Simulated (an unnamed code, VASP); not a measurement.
# Cross-check of ZrSe3 between VASP and the unnamed code

Wanted: the spread between two codes on one cell, functional and k mesh. The cell is taken from a series of runs on this material, whose earlier steps may have relaxed, scaled, displaced or heated it; both programs get it as it stands.

Method: plane waves, with VASP 6.6.1 beside it; HSE06, in the unnamed code.

### Step 1. Set-up

The structure is monoclinic, space group P2_1/m (No. 11). Conventional cell: a = 5.500 Å, b = 3.781 Å, c = 9.735 Å, α = 90.00°, β = 97.61°, γ = 90.00°. Nearest to Zr lie 8 Se at 2.74 to 2.91 Å. Nearest to Se lie 4 Zr at 2.74 to 2.91 Å. Nearest to Se lie 1 Se at 2.34 Å and 2 Zr at 2.76 Å. Nearest to Se lie 1 Se at 2.34 Å and 2 Zr at 2.76 Å. Farther neighbours and most contacts between anions are not listed.

### Step 2. The unnamed code: single point, HSE06

The unnamed code runs on its default PAW (the set named soft_2) files.

With cell and atoms fixed, the geometry can't cause a difference; cores, projectors, grids and the points listed under the comparison can.

input.yaml

```yaml
crystal:
  lattice:
    - [5.5000495092, 0.0, -0.0111785677]
    - [0.0, 3.7811203329, 0.0]
    - [-1.2690214003, 0.0, 9.6517683427]
  atoms:
    - { symbol: Zr, position: [0.2855244907, 0.25, 0.652345877] }
    - { symbol: Zr, position: [0.7144755093, 0.75, 0.347654123] }
    - { symbol: Se, position: [0.762622682, 0.25, 0.5529194358] }
    - { symbol: Se, position: [0.237377318, 0.75, 0.4470805642] }
    - { symbol: Se, position: [0.460632126, 0.25, 0.1797260212] }
    - { symbol: Se, position: [0.539367874, 0.75, 0.8202739788] }
    - { symbol: Se, position: [0.8859519988, 0.25, 0.1775317961] }
    - { symbol: Se, position: [0.1140480012, 0.75, 0.8224682039] }
kpoints:
  mp_grid: { grid: [4, 4, 2] }
  band_path:
    path:
      - [0.0, 0.0, 0.0]
      - [0.0, 0.5, 0.0]
      - [0.0, 0.5, 0.5]
      - [0.0, 0.0, 0.5]
      - [-0.5, 0.0, 0.5]
      - [-0.5, 0.5, 0.5]
      - [-0.5, 0.5, 0.0]
      - [-0.5, 0.0, 0.0]
      - [-0.1, 0.0, 0.0]
    npoints: 1
hamiltonian:
  xc: hse06
scf:
  occupations: { method: fixed }
  n_extra_bands: 6
output:
  eigenvalues: true
  write_density: true
  write_potential: true
  elf: true
  volumetric_format: npy
```

Started as:

```
$ dft run input.yaml --threads 3 --pin off --max-ram 92160MiB --backend cuda --events-out ev --progress --plain --runs-dir out --devices 1 --max-vram 13GiB
```

Numbers of over 12 decimals in the logs are rounded to 6 here.

The program printed:

```text
scf.n_extra_bands = 6 over 60 filled bands (N_el = 120.0): the run solves 66 bands
GPUs: using 1 of 1 available (devices: 1).
Engine: dft, x86_64-unknown-linux-gnu
Pseudopotentials: kind: paw
Pseudopotential: Zr, paw, valence charge 12, recommended cutoff 420 eV (normal), Zr.paw
Pseudopotential: Se, paw, valence charge 16, recommended cutoff 420 eV (normal), Se.paw
Functional definition: HSE06
  parameter a = 0.25
  parameter omega = 0.11/bohr
  exchange = pbe_x - a*pbe_x_sr(omega) + a*exact_x_sr(omega)
  correlation = pbe_c
davidson cushion auto → on  (no smearing: the cushion is to keep the highest requested band from converging to the state above it; pin scf.eigensolver.cushion to override)
device memory: the entry about to start is reckoned to put 3.7 GiB on a device that reports 61.3 GiB free (of which the cap on the GPU budget leaves the run 13.0 GiB)
GPU FFT provider: cuFFT
GPU libraries: cuBLAS 13.8.2, cuFFT 12.4.0, cuSOLVER 12.3.4
Crystal: 8 atoms, lattice volume = 200.668 Å³
Basis set: ecut = 420 eV, 3933 PW (Γ)
Bands: 66, of which v1, the nominal top of the filled ones, is band 60 counted from 1 (59 counted from 0)
Symmetry: 4 space group operations
Space group: P21/m (ITA 11), of the structure as read, at distance tolerance 5.9e-5 Å
k-points: 18 of 32
Non-local potential: Zr, projectors of the file, l = 0: 3, l = 1: 2, l = 2: 2, l = 3: 2
Non-local potential: Se, projectors of the file, l = 0: 2, l = 1: 2, l = 2: 3, l = 3: 1
PAW form: soft (Blöchl's): semilocal exchange-correlation on the pseudo side does not see the compensation charge
PAW frozen core: Zr, regenerated for the run's functional, and the local potential with it (the file was generated under x = pbe(κ = 0.804, μ = 0.219515), c = pbe(β = 0.066725))
PAW frozen core: Se, regenerated for the run's functional, and the local potential with it (the file was generated under x = pbe(κ = 0.804, μ = 0.219515), c = pbe(β = 0.066725))
PAW one-centre angular grid: Zr, 590 points (default); XC on 64 Gauss nodes
PAW one-centre angular grid: Se, 590 points (default); XC on 64 Gauss nodes
Initial density: superposition of atomic densities (neutral atoms: chi_scale 0, normalization atom), corrected by the library's trained network
Initial wavefunctions: pseudopotential atomic-orbital guess
GPU buffer pool allocated for 77760 grid points (all kernels)
GPU transforms: local potential and band sums: pruned to the plane-wave sphere, on 40×25×72
Functional: x = pbe(κ = 0.804, μ = 0.219515), c = pbe(β = 0.066725), warm-up for x = pbe(κ = 0.804, μ = 0.219515) + 0.25 (exact − pbe) at short range (hse, ω = 0.207870 Å⁻¹), c = pbe(β = 0.066725); HSE06 as pw.x's `hse` composes it (authors' and Libxc's form: `xc: wpbeh`)
SCF iter   1: F=—  HF=-41190.616295 eV  |F-HF|=—  |Δ(HF+E_count)|=         —  Δρ=3.66e-3  dr2=4.97e-2  ethr=1.77e-3  ⟨swp⟩=5.3  Hψ=4621  notcnv=0
preconditioner: auto → none  [insulator: Δε(μ)=0.663 eV  Ē_g=7.562 eV  n_scr=58 (ndim 8)  ℏωp=17.4 eV  f_vac=0.096]
SCF iter   2: F=—  HF=-41190.645689 eV  |F-HF|=—  |Δ(HF+E_count)|=   2.94e-2  Δρ=3.70e-3  dr2=1.84e-1  ethr=4.14e-5  ⟨swp⟩=4.1  Hψ=3291  notcnv=0
SCF iter   3: F=—  HF=-41190.620837 eV  |F-HF|=—  |Δ(HF+E_count)|=   2.49e-2  Δρ=1.60e-3  dr2=8.79e-3  ethr=4.14e-5  ⟨swp⟩=3.9  Hψ=2993  notcnv=0
SCF iter   4: F=—  HF=-41190.621794 eV  |F-HF|=—  |Δ(HF+E_count)|=   9.57e-4  Δρ=7.59e-4  dr2=1.29e-3  ethr=7.32e-6  ⟨swp⟩=3.0  Hψ=2840  notcnv=0
iter 5 solved again at ethr=3.56e-8 eV; its pass at ethr=1.07e-6 eV (dr2=4.27e-5 eV) is discarded
SCF iter   5: F=—  HF=-41190.622101 eV  |F-HF|=—  |Δ(HF+E_count)|=   3.07e-4  Δρ=2.49e-4  dr2=4.47e-5  ethr=3.56e-8  ⟨swp⟩=4.0  Hψ=6557  notcnv=0
SCF iter   6: F=-41190.622194 eV  HF=-41190.622189 eV  |F-HF|=5.32e-6  |Δ(HF+E_count)|=   8.79e-5  Δρ=6.17e-5  dr2=3.08e-6  ethr=3.56e-8  ⟨swp⟩=3.0  Hψ=3126  notcnv=0
SCF 1 stopped early in 6 iterations: F = -41190.622194 eV  dr2 = 3.08e-6
  greatest PAW one-centre occupation: 1.000 electrons in one spin orbital (limit 2), on the Se atom at site 5 (counted from 0), in its partial waves of l = 2
device memory: the entry about to start is reckoned to put 4.5 GiB (of the 4.6 GiB reckoned in all, the device holds 0.1 GiB already) on a device that reports 59.9 GiB free (of which the cap on the GPU budget leaves the run 12.9 GiB)
GPU FFT provider: cuFFT
GPU libraries: cuBLAS 13.8.2, cuFFT 12.4.0, cuSOLVER 12.3.4
Initial density: handed on by an earlier stage of this run
Initial wavefunctions: those handed on with the density
GPU buffer pool allocated for 77760 grid points (all kernels)
GPU transforms: local potential and band sums: pruned to the plane-wave sphere, on 40×25×72
Functional: x = pbe(κ = 0.804, μ = 0.219515) + 0.25 (exact − pbe) at short range (hse, ω = 0.207870 Å⁻¹), c = pbe(β = 0.066725); HSE06 as pw.x's `hse` composes it (authors' and Libxc's form: `xc: wpbeh`)
Exchange kernel: α = 0.2500, screened, ω = 0.2079 Å⁻¹, Wigner–Seitz truncation, v(0) = 1039.9216 eV·Å³, q-mesh 4×4×2, nearest image of the exchange supercell L = 15.12 Å, pair-density grid 24×18×45, without the augmentation charges, whose exchange is taken in its separable form by FFT convolution over the k-point mesh (sized by the pseudopotential files, 40×25×72 at the most), smooth part of the exact exchange by density-matrix convolution in up to 5.31 GiB of GPU memory as planned if the GPU has room (build and FFT work areas not counted)
Frozen-core exchange: fock
SCF iter   1: F=—  HF=-41204.831610 eV  |F-HF|=—  |Δ(HF+E_count)|=         —  Δρ=7.67e-3  dr2=3.57e-1  ethr=2.56e-8  ⟨swp⟩=9.8  Hψ=7490  notcnv=0
preconditioner: auto → none  [insulator: Δε(μ)=1.220 eV  Ē_g=9.088 eV  n_scr=58 (ndim 8)  ℏωp=17.4 eV  f_vac=0.098]
SCF iter   2: F=—  HF=-41204.801642 eV  |F-HF|=—  |Δ(HF+E_count)|=   3.00e-2  Δρ=7.06e-3  dr2=4.54e-1  ethr=2.56e-8  ⟨swp⟩=7.9  Hψ=6941  notcnv=0
SCF iter   3: F=—  HF=-41204.724980 eV  |F-HF|=—  |Δ(HF+E_count)|=   7.67e-2  Δρ=2.16e-3  dr2=2.79e-2  ethr=2.56e-8  ⟨swp⟩=7.3  Hψ=6686  notcnv=0
[...]
SCF iter   5: F=—  HF=-41204.756587 eV  |F-HF|=—  |Δ(HF+E_count)|=   3.26e-3  Δρ=8.66e-4  dr2=1.18e-3  ethr=2.56e-8  ⟨swp⟩=5.3  Hψ=5093  notcnv=0
SCF iter   6: F=—  HF=-41204.756395 eV  |F-HF|=—  |Δ(HF+E_count)|=   1.92e-4  Δρ=1.30e-4  dr2=2.19e-4  ethr=2.56e-8  ⟨swp⟩=4.3  Hψ=3974  notcnv=0
SCF iter   7: F=—  HF=-41204.757982 eV  |F-HF|=—  |Δ(HF+E_count)|=   1.59e-3  Δρ=2.21e-4  dr2=5.05e-4  ethr=2.08e-8  ⟨swp⟩=5.3  Hψ=4159  notcnv=0
SCF iter   8: F=-41204.757875 eV  HF=-41204.757876 eV  |F-HF|=9.44e-7  |Δ(HF+E_count)|=   1.07e-4  Δρ=2.78e-5  dr2=6.60e-6  ethr=2.08e-8  ⟨swp⟩=4.2  Hψ=3519  notcnv=0
SCF 2 stopped early in 8 iterations: F = -41204.757875 eV  dr2 = 6.60e-6
  greatest PAW one-centre occupation: 1.000 electrons in one spin orbital (limit 2), on the Se atom at site 7 (counted from 0), in its partial waves of l = 2
hybrid outer 1: dexx = +4.649e-2 eV, tail = 3.67e-4 eV
GPU FFT provider: cuFFT
GPU libraries: cuBLAS 13.8.2, cuFFT 12.4.0, cuSOLVER 12.3.4
GPU buffer pool allocated for 77760 grid points (all kernels)
GPU transforms: local potential and band sums: pruned to the plane-wave sphere, on 40×25×72
Exchange kernel: α = 0.2500, screened, ω = 0.2079 Å⁻¹, Wigner–Seitz truncation, v(0) = 1039.9216 eV·Å³, q-mesh 4×4×2, nearest image of the exchange supercell L = 15.12 Å, pair-density grid 24×18×45, without the augmentation charges, whose exchange is taken in its separable form by FFT convolution over the k-point mesh (sized by the pseudopotential files, 40×25×72 at the most), smooth part of the exact exchange by density-matrix convolution in up to 5.31 GiB of GPU memory as planned if the GPU has room (build and FFT work areas not counted)
Frozen-core exchange: fock
SCF iter   1: F=—  HF=-41204.758819 eV  |F-HF|=—  |Δ(HF+E_count)|=         —  Δρ=6.17e-5  dr2=1.39e-5  ethr=1.53e-6  ⟨swp⟩=2.7  Hψ=2660  notcnv=0
preconditioner: auto → none  [insulator: Δε(μ)=1.282 eV  Ē_g=8.918 eV  n_scr=58 (ndim 8)  ℏωp=17.4 eV  f_vac=0.099]
SCF iter   2: F=—  HF=-41204.758828 eV  |F-HF|=—  |Δ(HF+E_count)|=   9.77e-6  Δρ=3.47e-5  dr2=3.80e-6  ethr=1.03e-8  ⟨swp⟩=4.5  Hψ=4299  notcnv=0
iter 3 solved again at ethr=1.26e-10 eV; its pass at ethr=2.50e-9 eV (dr2=1.51e-7 eV) is discarded
SCF iter   3: F=—  HF=-41204.758828 eV  |F-HF|=—  |Δ(HF+E_count)|=   7.91e-7  Δρ=1.32e-5  dr2=5.27e-7  ethr=1.26e-10  ⟨swp⟩=2.0  Hψ=5520  notcnv=0
SCF iter   4: F=—  HF=-41204.758830 eV  |F-HF|=—  |Δ(HF+E_count)|=   2.57e-6  Δρ=5.50e-6  dr2=2.01e-7  ethr=1.26e-10  ⟨swp⟩=5.3  Hψ=3982  notcnv=0  defer=22
SCF iter   5: F=-41204.758830 eV  HF=-41204.758830 eV  |F-HF|=3.86e-10  |Δ(HF+E_count)|=   5.53e-8  Δρ=4.12e-7  dr2=3.30e-9  ethr=1.26e-10  ⟨swp⟩=3.0  Hψ=3026  notcnv=0
SCF 3 converged in 5 iterations: F = -41204.758830 eV  dr2 = 3.30e-9
hybrid outer 2: dexx = +8.512e-6 eV, tail = 1.30e-7 eV, Δε = 5.22e-3 eV (about 1.76e-4 eV left of the loop's levels)
device memory: the entry about to start is reckoned to put 1.4 GiB on a device that reports 56.9 GiB free (of which the cap on the GPU budget leaves the run 13.0 GiB)
NSCF: frozen V_eff on 9 k-points
hybrid SCF converged: 2 outer / 13 inner (+6 warm-up), last move |dexx| = 8.51e-6 eV, tail = 1.30e-7 eV
Stability not checked: this state was not tested for a lower state beside it, because the functional holds exact exchange (a hybrid, or Hartree-Fock), whose exchange loop this test does not read (fock_operator; see scf.lower_state_search)
Free energy (F): -41204.758827 eV
Frozen-core exchange: fock
Harris-Foulkes:  -41204.758827 eV  (|F-HF|=3.86e-10)
Internal energy: -41204.758827 eV  (E = F + TS)
E sigma→0 (E₀):  -41204.758827 eV
Fermi energy:    8.277597 eV
--- Per-component energies (eV) ---
  E_band       = -2887.443714
  E_kinetic    = 1369.961059
  E_local      = -17212.149766  (includes V_loc(G=0)·N_el)
  E_nonlocal   = -3422.658416
  E_hartree    = 8263.397403
  E_xc         = -763.308190
  E_vxc        = -777.986465  (∫ρ·V_xc dr)
  E_exx        = -472.505782  (= α·E_x^exact, valence–valence)
  E_paw        = -17091.035878  (= ΣΔE_a)
  E_vpaw       = 1573.607978  (= ΣTr[D̂ρ^β])
  E_aug_tail   = -0.003581  (compensation charges beyond the density's cutoff)
  E_ewald      = -11869.241599
  E_core_change = -7.214077  (= ΣΔE_core)
  E_smearing   = -0.000000  (= −TS)
  E_closure    = -0.000000  (closes the sum)
  Σ components = -41204.758827   (vs F -41204.758827, Δ=0.00e0)
--- Band table (eV; the first three rows and the last of 18) ---
  k-point 0: bands = [... 56 lower, 7.5870, 7.6871, 8.2536, 8.2776, 9.7898, 10.2250, 11.7495, 12.0168, ... 2 higher]
  k-point 1: bands = [... 56 lower, 7.5937, 7.6795, 8.1938, 8.2609, 9.6592, 10.3835, 11.7426, 12.0056, ... 2 higher]
  k-point 2: bands = [... 56 lower, 6.9820, 7.0372, 7.2352, 7.4196, 10.9875, 11.2331, 11.9134, 11.9449, ... 2 higher]
  k-point 17: bands = [... 56 lower, 6.5399, 6.5399, 6.8305, 6.8305, 9.8810, 9.8810, 11.6606, 11.6606, ... 2 higher]
```

Run time: 50 s. Hardware: 1 × NVIDIA H100 80GB HBM3 (shared by up to 6 runs) with 3 threads of AMD EPYC 7R13 (Zen 3), shared host; peak memory 1.6 GiB.

### Step 3. VASP: single point, HSE06

The same cell, functional and mesh now go to VASP, with its own data sets.

Lines of VASP's logs that name or quote its potential files are left out.

The run reads the wave functions of an earlier VASP run, which isn't shown here.

INCAR

```
SYSTEM = ZrSe3
PREC = Accurate
ENCUT = 400
EDIFF = 1E-06
NELM = 100
ISMEAR = 0
SIGMA = 0.01
LREAL = .FALSE.
ALGO = Normal
LHFCALC = .TRUE.
AEXX = 0.25
GGA = PE
HFSCREEN = 0.208
LASPH = .TRUE.
NBANDS = 38
PRECFOCK = Fast
LORBIT = 11
LWAVE = .FALSE.
LCHARG = .FALSE.
KPAR = 4
NCORE = 4
ISIF = 2
```

POSCAR

```
ZrSe3
1.0
    5.5000495092      0.0000000000     -0.0111785677
    0.0000000000      3.7811203329      0.0000000000
   -1.2690214003      0.0000000000      9.6517683427
Zr Se
2 6
Direct
    0.2855244907      0.2500000000      0.6523458770
    0.7144755093      0.7500000000      0.3476541230
    0.7626226820      0.2500000000      0.5529194358
    0.2373773180      0.7500000000      0.4470805642
    0.4606321260      0.2500000000      0.1797260212
    0.5393678740      0.7500000000      0.8202739788
    0.8859519988      0.2500000000      0.1775317961
    0.1140480012      0.7500000000      0.8224682039
```

KPOINTS

```
Automatic mesh
0
Gamma
4 4 2
0 0 0
```

The projector-augmented-wave data sets are Zr_sv and Se (PBE family, release 64).

Started as:

```
$ mpirun -np 16 vasp_std
```

The program printed:

```text
[banner, memory and clock lines left out]
running   16 mpi-ranks, on    1 nodes
 distrk:  each k-point on    4 cores,    4 groups
 distr:  one band on    4 cores,    1 groups

 POSCAR found type information on POSCAR ZrSe
 POSCAR found :  2 types and       8 ions
 LDA part: xc-table for (Slater+PW92), standard interpolation
 found WAVECAR, reading the header
 POSCAR, INCAR and KPOINTS ok, starting setup
 FFT: planning ... GRIDC
 FFT: planning ... GRID_SOFT
 FFT: planning ... GRID
 reading WAVECAR
 the WAVECAR file was read successfully
 initial charge from wavefunction
 entering main loop
       N       E                     dE             d eps       ncg     rms          rms(c)
DAV:   1    -0.560763025891E+02   -0.56076E+02   -0.23312E+00  1576   0.749E+00    0.433E+00
DAV:   2    -0.560246912212E+02    0.51611E-01   -0.14851E-01  1416   0.224E+00    0.276E+00
DAV:   3    -0.560131129154E+02    0.11578E-01   -0.89270E-02  1620   0.130E+00    0.153E+00
DAV:   4    -0.560153961727E+02   -0.22833E-02   -0.12011E-02  1870   0.376E-01    0.852E-01
DAV:   5    -0.560137947414E+02    0.16014E-02   -0.28222E-03  1558   0.269E-01    0.443E-01
DAV:   6    -0.560138325037E+02   -0.37762E-04   -0.13395E-03  1782   0.141E-01    0.224E-01
DAV:   7    -0.560137929776E+02    0.39526E-04   -0.87270E-05  1728   0.466E-02    0.123E-01
DAV:   8    -0.560137720019E+02    0.20976E-04   -0.51895E-05  1588   0.341E-02    0.656E-02
DAV:   9    -0.560137729579E+02   -0.95601E-06   -0.12448E-05  1482   0.150E-02    0.334E-02
DAV:  10    -0.560137723672E+02    0.59076E-06   -0.21693E-06  1064   0.924E-03
   1 F= -.56013772E+02 E0= -.56013772E+02  d E =-.624267E-93
```

(Continued in part 2 of 2.)

[Lines on the potential files, build, host, timing and source positions are cut from VASP's logs without a mark.]

[Logs are printed without paths, hosts, clocks, repeated set-up lines and the standing remarks that a program may print on its own settings, such as how far it seeks lower states.]

[Hosts, paths, dates, database ids (printed as entryN), source tags and the programs' standing remarks are cut or masked in the printed files.]

[VASP runs that did not converge can be left out without a line of their own.]
